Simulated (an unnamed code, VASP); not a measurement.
## Cross-check of ZrSe2 between VASP and the unnamed code

Aim: how closely do two programs agree when they are given the same cell, functional and k mesh? The cell is taken from a series of VASP runs on this material, whose earlier steps may have relaxed, scaled or displaced it; both programs get it as it stands.

Main program and level: unnamed code; plane waves, with VASP 6.6.1 beside it; band structure at HSE06.

**1. Starting point**

The structure is trigonal, space group P-3m1 (No. 164). The conventional cell has a = 3.798 Å, b = 3.798 Å, c = 6.192 Å, α = 90.00°, β = 90.00°, γ = 120.00°. Zr has 6 Se at 2.70 Å nearest. Se has 3 Zr at 2.70 Å nearest. Farther neighbours and most contacts between anions are not listed.

Coordinates:

```cif
data_structure
_symmetry_space_group_name_H-M 'P 1'
_symmetry_Int_Tables_number 1
_cell_length_a 3.7980
_cell_length_b 3.7980
_cell_length_c 6.1920
_cell_angle_alpha 90.000
_cell_angle_beta 90.000
_cell_angle_gamma 120.000
_cell_volume 77.35
loop_
_atom_site_label
_atom_site_type_symbol
_atom_site_fract_x
_atom_site_fract_y
_atom_site_fract_z
_atom_site_occupancy
Zr1 Zr 0.00000 0.00000 0.00000 1
Se2 Se 0.33333 0.66667 0.25470 1
Se3 Se 0.66667 0.33333 0.74530 1
```

**2. VASP: band structure, HSE06**

Levels along a path test the potential and the projectors away from the mesh points.

Lines of VASP's logs that name or quote its potential files are left out.

The run reads the wave functions of an earlier VASP run, which isn't shown here.

Contents of INCAR:

```
SYSTEM = ZrSe2
PREC = Accurate
ENCUT = 400
EDIFF = 1E-06
NELM = 100
ISMEAR = 0
SIGMA = 0.02
LREAL = .FALSE.
ALGO = Normal
LHFCALC = .TRUE.
AEXX = 0.25
GGA = PE
HFSCREEN = 0.2
LASPH = .TRUE.
NBANDS = 18
PRECFOCK = Fast
LORBIT = 11
LWAVE = .FALSE.
LCHARG = .FALSE.
KPAR = 4
ISIF = 2
```

Contents of POSCAR:

```
ZrSe2
1.0
    3.7980000000      0.0000000000      0.0000000000
   -1.8990000000      3.2891640000      0.0000000000
    0.0000000000      0.0000000000      6.1920000000
Zr Se
1 2
Direct
    0.0000000000      0.0000000000      0.0000000000
    0.3333330000      0.6666670000      0.2546983659
    0.6666670000      0.3333330000      0.7453016341
```

Contents of KPOINTS:

```
Automatic mesh
0
Gamma
4 4 4
0 0 0
```

Contents of KPOINTS_OPT:

```
Line mode
8
Line-mode
Reciprocal
  0.00000000   0.00000000   0.00000000 GAMMA
  0.50000000   0.00000000   0.00000000 M

  0.50000000   0.00000000   0.00000000 M
  0.33333333   0.33333333   0.00000000 K

  0.33333333   0.33333333   0.00000000 K
  0.00000000   0.00000000   0.00000000 GAMMA

  0.00000000   0.00000000   0.00000000 GAMMA
  0.00000000   0.00000000   0.50000000 A

  0.00000000   0.00000000   0.50000000 A
  0.50000000   0.00000000   0.50000000 L

  0.50000000   0.00000000   0.50000000 L
  0.33333333   0.33333333   0.50000000 H

  0.33333333   0.33333333   0.50000000 H
  0.00000000   0.00000000   0.50000000 A

  0.50000000   0.00000000   0.50000000 L
  0.50000000   0.00000000   0.00000000 M

  0.33333333   0.33333333   0.00000000 K
  0.33333333   0.33333333   0.50000000 H
```

The projector-augmented-wave data sets are Zr_sv and Se (PBE family, release 64).

Launch:

```console
$ mpirun -np 4 vasp_std
```

Numbers of over 12 decimals in the logs are rounded to 6 here.

What it wrote:

```text
[banner, memory and clock lines left out]
running    4 mpi-ranks, on    1 nodes
 distrk:  each k-point on    1 cores,    4 groups
 distr:  one band on    1 cores,    1 groups

 POSCAR found type information on POSCAR ZrSe
 POSCAR found :  2 types and       3 ions
 LDA part: xc-table for (Slater+PW92), standard interpolation
 found WAVECAR, reading the header
 POSCAR, INCAR and KPOINTS ok, starting setup
 FFT: planning ... GRIDC
 FFT: planning ... GRID_SOFT
 FFT: planning ... GRID
 reading WAVECAR
 the WAVECAR file was read successfully
 initial charge from wavefunction
 entering main loop
       N       E                     dE             d eps       ncg     rms          rms(c)
DAV:   1    -0.233630366966E+02   -0.23363E+02   -0.11962E+00   488   0.620E+00    0.290E+00
DAV:   2    -0.233223247333E+02    0.40712E-01   -0.97941E-02   478   0.235E+00    0.175E+00
DAV:   3    -0.233228797625E+02   -0.55503E-03   -0.40595E-02   548   0.108E+00    0.107E+00
DAV:   4    -0.233226031884E+02    0.27657E-03   -0.29815E-03   606   0.365E-01    0.590E-01
DAV:   5    -0.233220975516E+02    0.50564E-03   -0.18942E-03   516   0.224E-01    0.299E-01
DAV:   6    -0.233221199721E+02   -0.22421E-04   -0.32476E-04   534   0.926E-02    0.150E-01
DAV:   7    -0.233220905119E+02    0.29460E-04   -0.42425E-05   524   0.415E-02    0.841E-02
DAV:   8    -0.233220884533E+02    0.20586E-05   -0.15225E-05   580   0.235E-02    0.443E-02
DAV:   9    -0.233220881216E+02    0.33170E-06   -0.18922E-06   448   0.114E-02
   1 F= -.23322088E+02 E0= -.23322088E+02  d E =-.240353E-16
 Start KPOINTS_OPT (optional k-point list driver)
k-point batch [1-13\72]
       N       E                     dE             ncg
DAV:   1    -0.113337727449E+04   -0.74532E+04      468
DAV:   2    -0.342608384715E+04   -0.22927E+04      612
DAV:   3    -0.362415176412E+04   -0.19807E+03      760
DAV:   4    -0.363025136113E+04   -0.60996E+01      638
DAV:   5    -0.363044212115E+04   -0.19076E+00      724
DAV:   6    -0.363044841467E+04   -0.62935E-02      720
DAV:   7    -0.363044854660E+04   -0.13193E-03      710
DAV:   8    -0.363044854929E+04   -0.26881E-05      534
DAV:   9    -0.363044854938E+04   -0.90259E-07      492
[...]
k-point batch [66-72\72]
       N       E                     dE             ncg
DAV:   1     0.355611001292E+04   -0.61256E+04      260
DAV:   2     0.244415509896E+04   -0.11120E+04      290
DAV:   3     0.235424291488E+04   -0.89912E+02      398
DAV:   4     0.235112398030E+04   -0.31189E+01      342
DAV:   5     0.235103493232E+04   -0.89048E-01      360
DAV:   6     0.235103254286E+04   -0.23895E-02      350
DAV:   7     0.235103249032E+04   -0.52545E-04      382
DAV:   8     0.235103248913E+04   -0.11843E-05      278
DAV:   9     0.235103248909E+04   -0.41425E-07      244
```

OUTCAR, selected parts (step 2):

```text
ion  position               nearest neighbor table
   1  0.000  0.000  0.000-   2 2.70   3 2.70   2 2.70   3 2.70   3 2.70   2 2.70
   2  0.333  0.667  0.255-   1 2.70   1 2.70   1 2.70
   3  0.667  0.333  0.745-   1 2.70   1 2.70   1 2.70

  LATTYP: Found a hexagonal cell.
 ALAT       =     3.7980000000
 C/A-ratio  =     1.6303317536

 Subroutine GETGRP returns: Found 12 space group operations
 (whereof 12 operations were pure point group operations)

The static configuration has the point symmetry D_3d.

 Found     13 irreducible k-points:

   k-points           NKPTS =     13   k-points in BZ     NKDIM =     64   number of bands    NBANDS=     18

   dimension x,y,z NGX =    28 NGY =   28 NGZ =   40
   dimension x,y,z NGXF=    56 NGYF=   56 NGZF=   80

   ENCUT  =  400.0 eV  29.40 Ry    5.42 a.u.   6.19  6.19 10.10*2*pi/ulx,y,z

   NELECT =      24.0000    total number of electrons

 k-points in reciprocal lattice and weights: Automatic mesh
   0.00000000  0.00000000  0.00000000       0.016
   0.25000000  0.00000000  0.00000000       0.094
   0.50000000  0.00000000  0.00000000       0.047
   0.25000000  0.25000000  0.00000000       0.094
   0.00000000  0.00000000  0.25000000       0.031
   0.25000000  0.00000000  0.25000000       0.094
   0.00000000  0.25000000  0.25000000       0.094
   0.50000000  0.00000000  0.25000000       0.094
   0.25000000  0.25000000  0.25000000       0.188
   0.00000000  0.00000000  0.50000000       0.016
   0.25000000  0.00000000  0.50000000       0.094
   0.50000000  0.00000000  0.50000000       0.047
   0.25000000  0.25000000  0.50000000       0.094

  exchange ACFDT corr.  =         0.00000000  see jH, gK, PRB 81, 115126

 average (electrostatic) potential at core
       1 -75.7472       2 -49.5694       3 -49.5694

 E-fermi :   3.9553

 k-point     1 :       0.0000    0.0000    0.0000
  band No.  band energies     occupation
    ...
      8       0.8550      2.00000
      9       0.8551      2.00000
     10       3.7640      2.00000
     11       3.7640      2.00000
     12       3.8464      2.00000
     13       5.6313      0.00000
     14       5.6313      0.00000
     15       6.1323      0.00000
     16       8.8363      0.00000
     17       8.8363      0.00000
    ...

 k-point     2 :       0.2500    0.0000    0.0000
  band No.  band energies     occupation
    ...
      8       0.3013      2.00000
      9       0.8498      2.00000
     10       1.0800      2.00000
     11       2.6388      2.00000
     12       3.0882      2.00000
     13       5.3600      0.00000
     14       6.7647      0.00000
     15       6.9381      0.00000
     16       8.8419      0.00000
     17       9.0168      0.00000
    ...

 k-point     3 :       0.5000    0.0000    0.0000
  band No.  band energies     occupation
    ...
      8       0.5166      2.00000
      9       0.8938      2.00000
     10       1.0680      2.00000
     11       1.3946      2.00000
     12       2.2823      2.00000
     13       4.9897      0.00000
     14       7.2700      0.00000
     15       7.6615      0.00000
     16       9.4637      0.00000
     17       9.7126      0.00000
    ...

  Total       -0.1347151     -0.1347151     -0.2377631     -0.0000000     -0.0000000      0.0000000
  in kB       -2.7903300     -2.7903292     -4.9247425     -0.0000000     -0.0000000      0.0000000
  external PRESSURE =      -3.5018005 kB  Pullay stress =       0.0000000 kB

  energy-cutoff  :      400.00
  volume of cell :       77.35
      direct lattice vectors                 reciprocal lattice vectors
     3.798000000  0.000000000  0.000000000     0.263296472  0.152014311  0.000000000
    -1.899000000  3.289164000  0.000000000     0.000000000  0.304028622  0.000000000
     0.000000000  0.000000000  6.192000000     0.000000000  0.000000000  0.161498708

 POSITION                                       TOTAL-FORCE (eV/Angst)
 -----------------------------------------------------------------------------------
      0.00000      0.00000      0.00000        -0.000000      0.000000      0.000000
     -0.00000      2.19278      1.57709        -0.000000      0.000000     -0.306385
      1.89900      1.09639      4.61491         0.000000      0.000000      0.306385
 -----------------------------------------------------------------------------------
    total drift:                               -0.000000      0.000001      0.000000

  FREE ENERGIE OF THE ION-ELECTRON SYSTEM (eV)
  ---------------------------------------------------
  free  energy   TOTEN  =       -23.3220881216 eV

  energy  without entropy=      -23.3220881216  energy(sigma->0) =      -23.32208812

 total charge
# of ion       s       p       d       tot
------------------------------------------
    1        2.164   6.017   1.329   9.510
    2        1.472   2.459   0.027   3.959
    3        1.472   2.459   0.027   3.959
--------------------------------------------------
tot          5.109  10.936   1.383  17.427

[... 3 further parts left out ...]
```

The run ends at a pressure of -0.35 GPa, with forces up to 0.31 eV/Å.

(Part 1 of 2 ends here.)

[Lines on the potential files, build, host, timing and source positions are cut from VASP's logs without a mark.]

[Logs are printed without paths, hosts, clocks, repeated set-up lines and the standing remarks that a program may print on its own settings, such as how far it seeks lower states.]

[Hosts, paths, dates, database ids (printed as entryN), source tags and the programs' standing remarks are cut or masked in the printed files.]
